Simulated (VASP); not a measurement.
# Cs2LiScF6 (Fm-3m) in VASP: settings compared

Aim: see how the results for Cs2LiScF6 move with the level of theory and the settings. Levels: PBE, PBE+U, PBE-based screened hybrid with 10 % exact exchange. Tasks: single point.

Everything below comes from runs of VASP 6.6.1. Logs are shortened: lines on timing, memory, paths and dates and some standing lists are left out, and cuts for length are marked.

## Step 1: The cell of the first run

Symmetry: Fm-3m, No. 225, cubic system. The conventional cell has a = 8.791 Å, b = 8.791 Å, c = 8.791 Å, α = 90.00°, β = 90.00°, γ = 90.00°. Within 4.1 Å of Cs (site symmetry -43m) lie 12 F at 3.11 Å and 4 Li at 3.81 Å and 4 Sc at 3.81 Å. Within 3.1 Å of Li (site symmetry m-3m) lie 6 F at 2.33 Å. Within 2.7 Å of Sc (site symmetry m-3m) lie 6 F at 2.06 Å. F (site symmetry 4mm) has 1 Sc at 2.06 Å and 1 Li at 2.33 Å within 2.7 Å.

## Step 2: Single point, PBE

INCAR reads:

```
SYSTEM = Cs2LiScF6
PREC = Accurate
ENCUT = 520
EDIFF = 1E-6
ISMEAR = 0
SIGMA = 0.01
LREAL = .FALSE.
LASPH = .TRUE.
NELM = 100
ALGO = Normal
ISIF = 2
LWAVE = .FALSE.
LCHARG = .FALSE.
GGA = PE
NBANDS = 48
LUSENCCL = .FALSE.
```

KPOINTS reads:

```
Automatic mesh
0
G
  2 2 2
  0 0 0
```

POSCAR reads:

```
Cs2LiScF6
1.0
    0.0000000000      4.3957373378      4.3957373378
    4.3957373378      0.0000000000      4.3957373378
    4.3957373378      4.3957373378      0.0000000000
Cs Li Sc F
2 1 1 6
Direct
    0.7500000000      0.7500000000      0.7500000000
    0.2500000000      0.2500000000      0.2500000000
    0.5000000000      0.5000000000      0.5000000000
    0.0000000000      0.0000000000      0.0000000000
    0.7653322400      0.2346677600      0.2346677600
    0.2346677600      0.2346677600      0.7653322400
    0.2346677600      0.7653322400      0.7653322400
    0.2346677600      0.7653322400      0.2346677600
    0.7653322400      0.2346677600      0.7653322400
    0.7653322400      0.7653322400      0.2346677600
```

Potentials or basis: VASP PAW PBE potentials, release 64 (Cs_sv, Li_sv, Sc_sv, F).

Run with:

```console
$ cat potpaw_PBE.64/Cs_sv/POTCAR potpaw_PBE.64/Li_sv/POTCAR potpaw_PBE.64/Sc_sv/POTCAR potpaw_PBE.64/F/POTCAR > POTCAR
$ mpirun -np 1 vasp_std > vasp.out
```

OUTCAR:

```text
SYSTEM = Cs2LiScF6
   PREC = Accurate
   ENCUT = 520
   EDIFF = 1E-6
   ISMEAR = 0
   LREAL = .FALSE.
   LASPH = .TRUE.
   NELM = 100
   ISIF = 2
   GGA = PE

 ion  position               nearest neighbor table
   1  0.750  0.750  0.750-
   2  0.250  0.250  0.250-
   3  0.500  0.500  0.500-
   4  0.000  0.000  0.000-   5 2.06   6 2.06   7 2.06   8 2.06   9 2.06  10 2.06
   5  0.765  0.235  0.235-   4 2.06
   6  0.235  0.235  0.765-   4 2.06
   7  0.235  0.765  0.765-   4 2.06
   8  0.235  0.765  0.235-   4 2.06
   9  0.765  0.235  0.765-   4 2.06
  10  0.765  0.765  0.235-   4 2.06

  LATTYP: Found a face centered cubic cell.
 ALAT       =     8.7914746756

  Lattice vectors:

 A1 = (   0.0000000000,   4.3957373378,   4.3957373378)
 A2 = (   4.3957373378,   0.0000000000,   4.3957373378)
 A3 = (   4.3957373378,   4.3957373378,   0.0000000000)

Analysis of symmetry for initial positions (statically):
=====================================================================
 Subroutine PRICEL returns:
 Original cell was already a primitive cell.

 Routine SETGRP: Setting up the symmetry group for a
 face centered cubic supercell.

 Subroutine GETGRP returns: Found 48 space group operations
 (whereof 48 operations were pure point group operations)
 out of a pool of 48 trial point group operations.

The static configuration has the point symmetry O_h .

Analysis of symmetry for dynamics (positions and initial velocities):
=====================================================================
 Subroutine PRICEL returns:
 Original cell was already a primitive cell.

 Routine SETGRP: Setting up the symmetry group for a
 face centered cubic supercell.

 Subroutine GETGRP returns: Found 48 space group operations
 (whereof 48 operations were pure point group operations)
 out of a pool of 48 trial point group operations.

The dynamic configuration has the point symmetry O_h .

 Subroutine INISYM returns: Found 48 space group operations
 (whereof 48 operations are pure point group operations),
 and found     1 'primitive' translations

----------------------------------------------------------------------------------------

                                     Primitive cell

  volume of cell :     169.8733

  direct lattice vectors                    reciprocal lattice vectors
     0.000000000  4.395737338  4.395737338    -0.113746560  0.113746560  0.113746560
     4.395737338  0.000000000  4.395737338     0.113746560 -0.113746560  0.113746560
     4.395737338  4.395737338  0.000000000     0.113746560  0.113746560 -0.113746560

  length of vectors
     6.216511360  6.216511360  6.216511360     0.197014821  0.197014821  0.197014821

  position of ions in fractional coordinates (direct lattice)
     0.750000000  0.750000000  0.750000000
     0.250000000  0.250000000  0.250000000
     0.500000000  0.500000000  0.500000000
     0.000000000  0.000000000  0.000000000
     0.765332240  0.234667760  0.234667760
     0.234667760  0.234667760  0.765332240
     0.234667760  0.765332240  0.765332240
     0.234667760  0.765332240  0.234667760
     0.765332240  0.234667760  0.765332240
     0.765332240  0.765332240  0.234667760

  ion indices of the primitive-cell ions
   primitive index   ion index
                 1           1
                 2           2
                 3           3
                 4           4
                 5           5
                 6           6
                 7           7
                 8           8
                 9           9
                10          10

----------------------------------------------------------------------------------------

 KPOINTS: Automatic mesh

Automatic generation of k-mesh.
 Grid dimensions read from file:
 generate k-points for:    2    2    2

 Generating k-lattice:

  Cartesian coordinates                     Fractional coordinates (reciprocal lattice)
    -0.056873280  0.056873280  0.056873280     0.500000000  0.000000000  0.000000000
     0.056873280 -0.056873280  0.056873280     0.000000000  0.500000000  0.000000000
     0.056873280  0.056873280 -0.056873280     0.000000000  0.000000000  0.500000000

  Length of vectors
     0.098507410  0.098507410  0.098507410

  Shift w.r.t. Gamma in fractional coordinates (k-lattice)
     0.000000000  0.000000000  0.000000000

 Subroutine IBZKPT returns following result:
 ===========================================

 Found      3 irreducible k-points:

 Following reciprocal coordinates:
            Coordinates               Weight
  0.000000  0.000000  0.000000      1.000000
  0.500000  0.000000  0.000000      4.000000
  0.500000  0.500000  0.000000      3.000000
   k-points           NKPTS =      3   k-points in BZ     NKDIM =      3   number of bands    NBANDS=     48
   number of dos      NEDOS =    301   number of ions     NIONS =     10
   total plane-waves  NPLWV = 110592
   dimension x,y,z NGX =    48 NGY =   48 NGZ =   48
   dimension x,y,z NGXF=    96 NGYF=   96 NGZF=   96
   ions per type =               2   1   1   6
   NGX,Y,Z   is equivalent  to a cutoff of  12.84, 12.84, 12.84 a.u.
   NGXF,Y,Z  is equivalent  to a cutoff of  25.67, 25.67, 25.67 a.u.
 SYSTEM =  Cs2LiScF6
   PREC   = accura    normal or accurate (medium, high low for compatibility)
   ISTART =      0    job   : 0-new  1-cont  2-samecut
   ICHARG =      2    charge: 1-file 2-atom 10-const
   ISPIN  =      1    spin polarized calculation?
   LNONCOLLINEAR =      F non collinear calculations
   LSORBIT =      F    spin-orbit coupling
   LASPH  =      T    aspherical Exc in radial PAW
   ENCUT  =  520.0 eV  38.22 Ry    6.18 a.u.  11.56 11.56 11.56*2*pi/ulx,y,z
   NELM   =    100;   NELMIN=  2; NELMDL= -5     # of ELM steps
   EDIFF  = 0.1E-05   stopping-criterion for ELM
   LREAL  =      F    real-space projection
   EDIFFG = 0.1E-04   stopping-criterion for IOM
   NSW    =      0    number of steps for IOM
   IBRION =     -1    ionic relax: 0-MD 1-quasi-New 2-CG
   NFREE  =      0    steps in history (QN), initial steepest desc. (CG)
   ISIF   =      2    stress and relaxation
   ISYM   =      2    0-nonsym 1-usesym 2-fastsym
   POTIM  = 0.5000    time-step for ionic-motion
   TEBEG  =    0.0;   TEEND  =   0.0 temperature during run
   PSTRESS=    0.0 pullay stress
   NELECT =      74.0000    total number of electrons
   NUPDOWN=      -1.0000    fix difference up-down
   EMIN   =  10.00;   EMAX   =-10.00  energy-range for DOS
   EFERMI =   0.00;   METHOD = LEGACY
   ISMEAR =     0;   SIGMA  =   0.01  broadening in eV -4-tet -1-fermi 0-gaus
   EFERMI_NEDOS =   21; number of points for ismear=-14 and -15
   IALGO  =     38    algorithm
   IMIX   =      4    mixing-type and parameters
     AMIX     =   0.40;   BMIX     =  1.00
     AMIX_MAG =   1.60;   BMIX_MAG =  1.00
  volume/ion in A,a.u.               =      16.99       114.64
  Fermi-wavevector in a.u.,A,eV,Ry     =   1.241015  2.345178 20.954578  1.540118
  Thomas-Fermi vector in A             =   2.375431
   LORBIT       =      0    0 simple, 1 ext, 2 COOP (PROOUT), +10 PAW based schemes
   GGA     = PE    functional components
   LHFCALC =     F    Hartree Fock is set to
   AEXX    =    0.0000 exact exchange contribution
   IVDW    =     0    specifies the selected vdW correction
   LEPSILON=     F    determine dielectric tensor
   LRPA    =     F    only Hartree local field effects (RPA)
 non-spin polarized calculation
 Gauss-broadening in eV      SIGMA  =   0.01
  energy-cutoff  :      520.00
  volume of cell :      169.87
 maximum number of plane-waves:      4621
 NGX is ok and might be reduce to    48
   NGX = 23   NGY = 23   NGZ = 23

 number of electron      74.0000012 magnetization

 Free energy of the ion-electron system (eV)
  ---------------------------------------------------
  ext. energy  EPLUGINS =         0.00000000
  ---------------------------------------------------
  free energy    TOTEN  =       -53.58451924 eV

  energy without entropy =      -53.58451924  energy(sigma->0) =      -53.58451924

 E-fermi :  -1.8629     XC(G=0):  -9.1382

 val. band max:       -1.9207215182   @ k =   0.0000   0.0000   0.0000
 cond. band min:       4.7361562948   @ k =   0.0000   0.0000   0.0000
 fundamental gap:      6.6568778130
 Fermi energy:        -1.8629431480

 k-point     1 :       0.0000    0.0000    0.0000
  band No.  band energies     occupation
      1     -48.0625      2.00000
      2     -44.3508      2.00000
      3     -26.8553      2.00000
      4     -26.8553      2.00000
      5     -26.8553      2.00000
      6     -21.4492      2.00000
[... 40 lines left out ...]
     47       7.2651      0.00000
     48       7.2651      0.00000

 k-point     2 :       0.5000    0.0000    0.0000
  band No.  band energies     occupation
      1     -48.0625      2.00000
      2     -44.3507      2.00000
      3     -26.8567      2.00000
      4     -26.8551      2.00000
      5     -26.8551      2.00000
      6     -21.3406      2.00000
[... 40 lines left out ...]
     47       8.4811      0.00000
     48       8.4811      0.00000

 k-point     3 :       0.5000    0.5000    0.0000
  band No.  band energies     occupation
      1     -48.0625      2.00000
      2     -44.3507      2.00000
      3     -26.8562      2.00000
      4     -26.8556      2.00000
      5     -26.8556      2.00000
      6     -21.3085      2.00000
[... 40 lines left out ...]
     47       9.2452      0.00000
     48       9.2452      0.00000

------------------------ aborting loop because EDIFF is reached ----------------------------------------

  FORCE on cell =-STRESS in cart. coord.  units (eV):
  Direction    XX          YY          ZZ          XY          YZ          ZX
  --------------------------------------------------------------------------------------
  -------------------------------------------------------------------------------------
  Total        0.0469506      0.0469506      0.0469506     -0.0000000      0.0000000      0.0000000
  in kB        0.4428196      0.4428196      0.4428196     -0.0000000      0.0000000      0.0000000
  external PRESSURE =       0.4428196 kB  Pullay stress =       0.0000000 kB

 VOLUME and BASIS-vectors are now :
 -----------------------------------------------------------------------------
  energy-cutoff  :      520.00
  volume of cell :      169.87
      direct lattice vectors                 reciprocal lattice vectors
     0.000000000  4.395737338  4.395737338    -0.113746560  0.113746560  0.113746560
     4.395737338  0.000000000  4.395737338     0.113746560 -0.113746560  0.113746560
     4.395737338  4.395737338  0.000000000     0.113746560  0.113746560 -0.113746560

 POSITION                                       TOTAL-FORCE (eV/Angst)
 -----------------------------------------------------------------------------------
      6.59361      6.59361      6.59361        -0.000000     -0.000000      0.000000
      2.19787      2.19787      2.19787        -0.000000     -0.000000     -0.000000
      4.39574      4.39574      4.39574        -0.000000     -0.000000      0.000000
      0.00000      0.00000      0.00000        -0.000000     -0.000000     -0.000000
      2.06308      4.39574      4.39574         0.017945     -0.000000      0.000000
      4.39574      4.39574      2.06308        -0.000000     -0.000000      0.017945
      6.72840      4.39574      4.39574        -0.017945     -0.000000      0.000000
      4.39574      2.06308      4.39574        -0.000000      0.017945      0.000000
      4.39574      6.72840      4.39574        -0.000000     -0.017945      0.000000
      4.39574      4.39574      6.72840        -0.000000     -0.000000     -0.017945
 -----------------------------------------------------------------------------------
    total drift:                               -0.000000     -0.000000      0.000000

  FREE ENERGIE OF THE ION-ELECTRON SYSTEM (eV)
  ---------------------------------------------------
  free  energy   TOTEN  =       -53.5845192388 eV

  energy  without entropy=      -53.5845192388  energy(sigma->0) =      -53.58451924
```

Run time: 12 s. Hardware: 1 × NVIDIA H100 80GB with 1 thread of AMD EPYC 7R13 (Zen 3), shared host; peak memory 1.4 GiB.

Results:

```
Free energy            : -53.5845 eV
Largest force          : 0.018 eV/Å
Band gap on the k mesh : 6.66 eV
```

Forces in eV/Å, atoms in the order of the input:
```
Cs   0.000  0.000  0.000
Cs   0.000  0.000  0.000
Li   0.000  0.000  0.000
Sc   0.000  0.000  0.000
F    0.018  0.000  0.000
F    0.000  0.000  0.018
F   -0.018  0.000  0.000
F    0.000  0.018  0.000
F    0.000 -0.018  0.000
F    0.000  0.000 -0.018
```

Caveat: the k points lie up to 0.62 Å⁻¹ apart; the cutoff is under 1.25 times the usual one of these potentials, so pressure, stress and relaxed cells hold a basis-set (Pulay) error; spin-orbit coupling is left out, which moves the levels of the heavy elements.

[end of part 1 of 2]
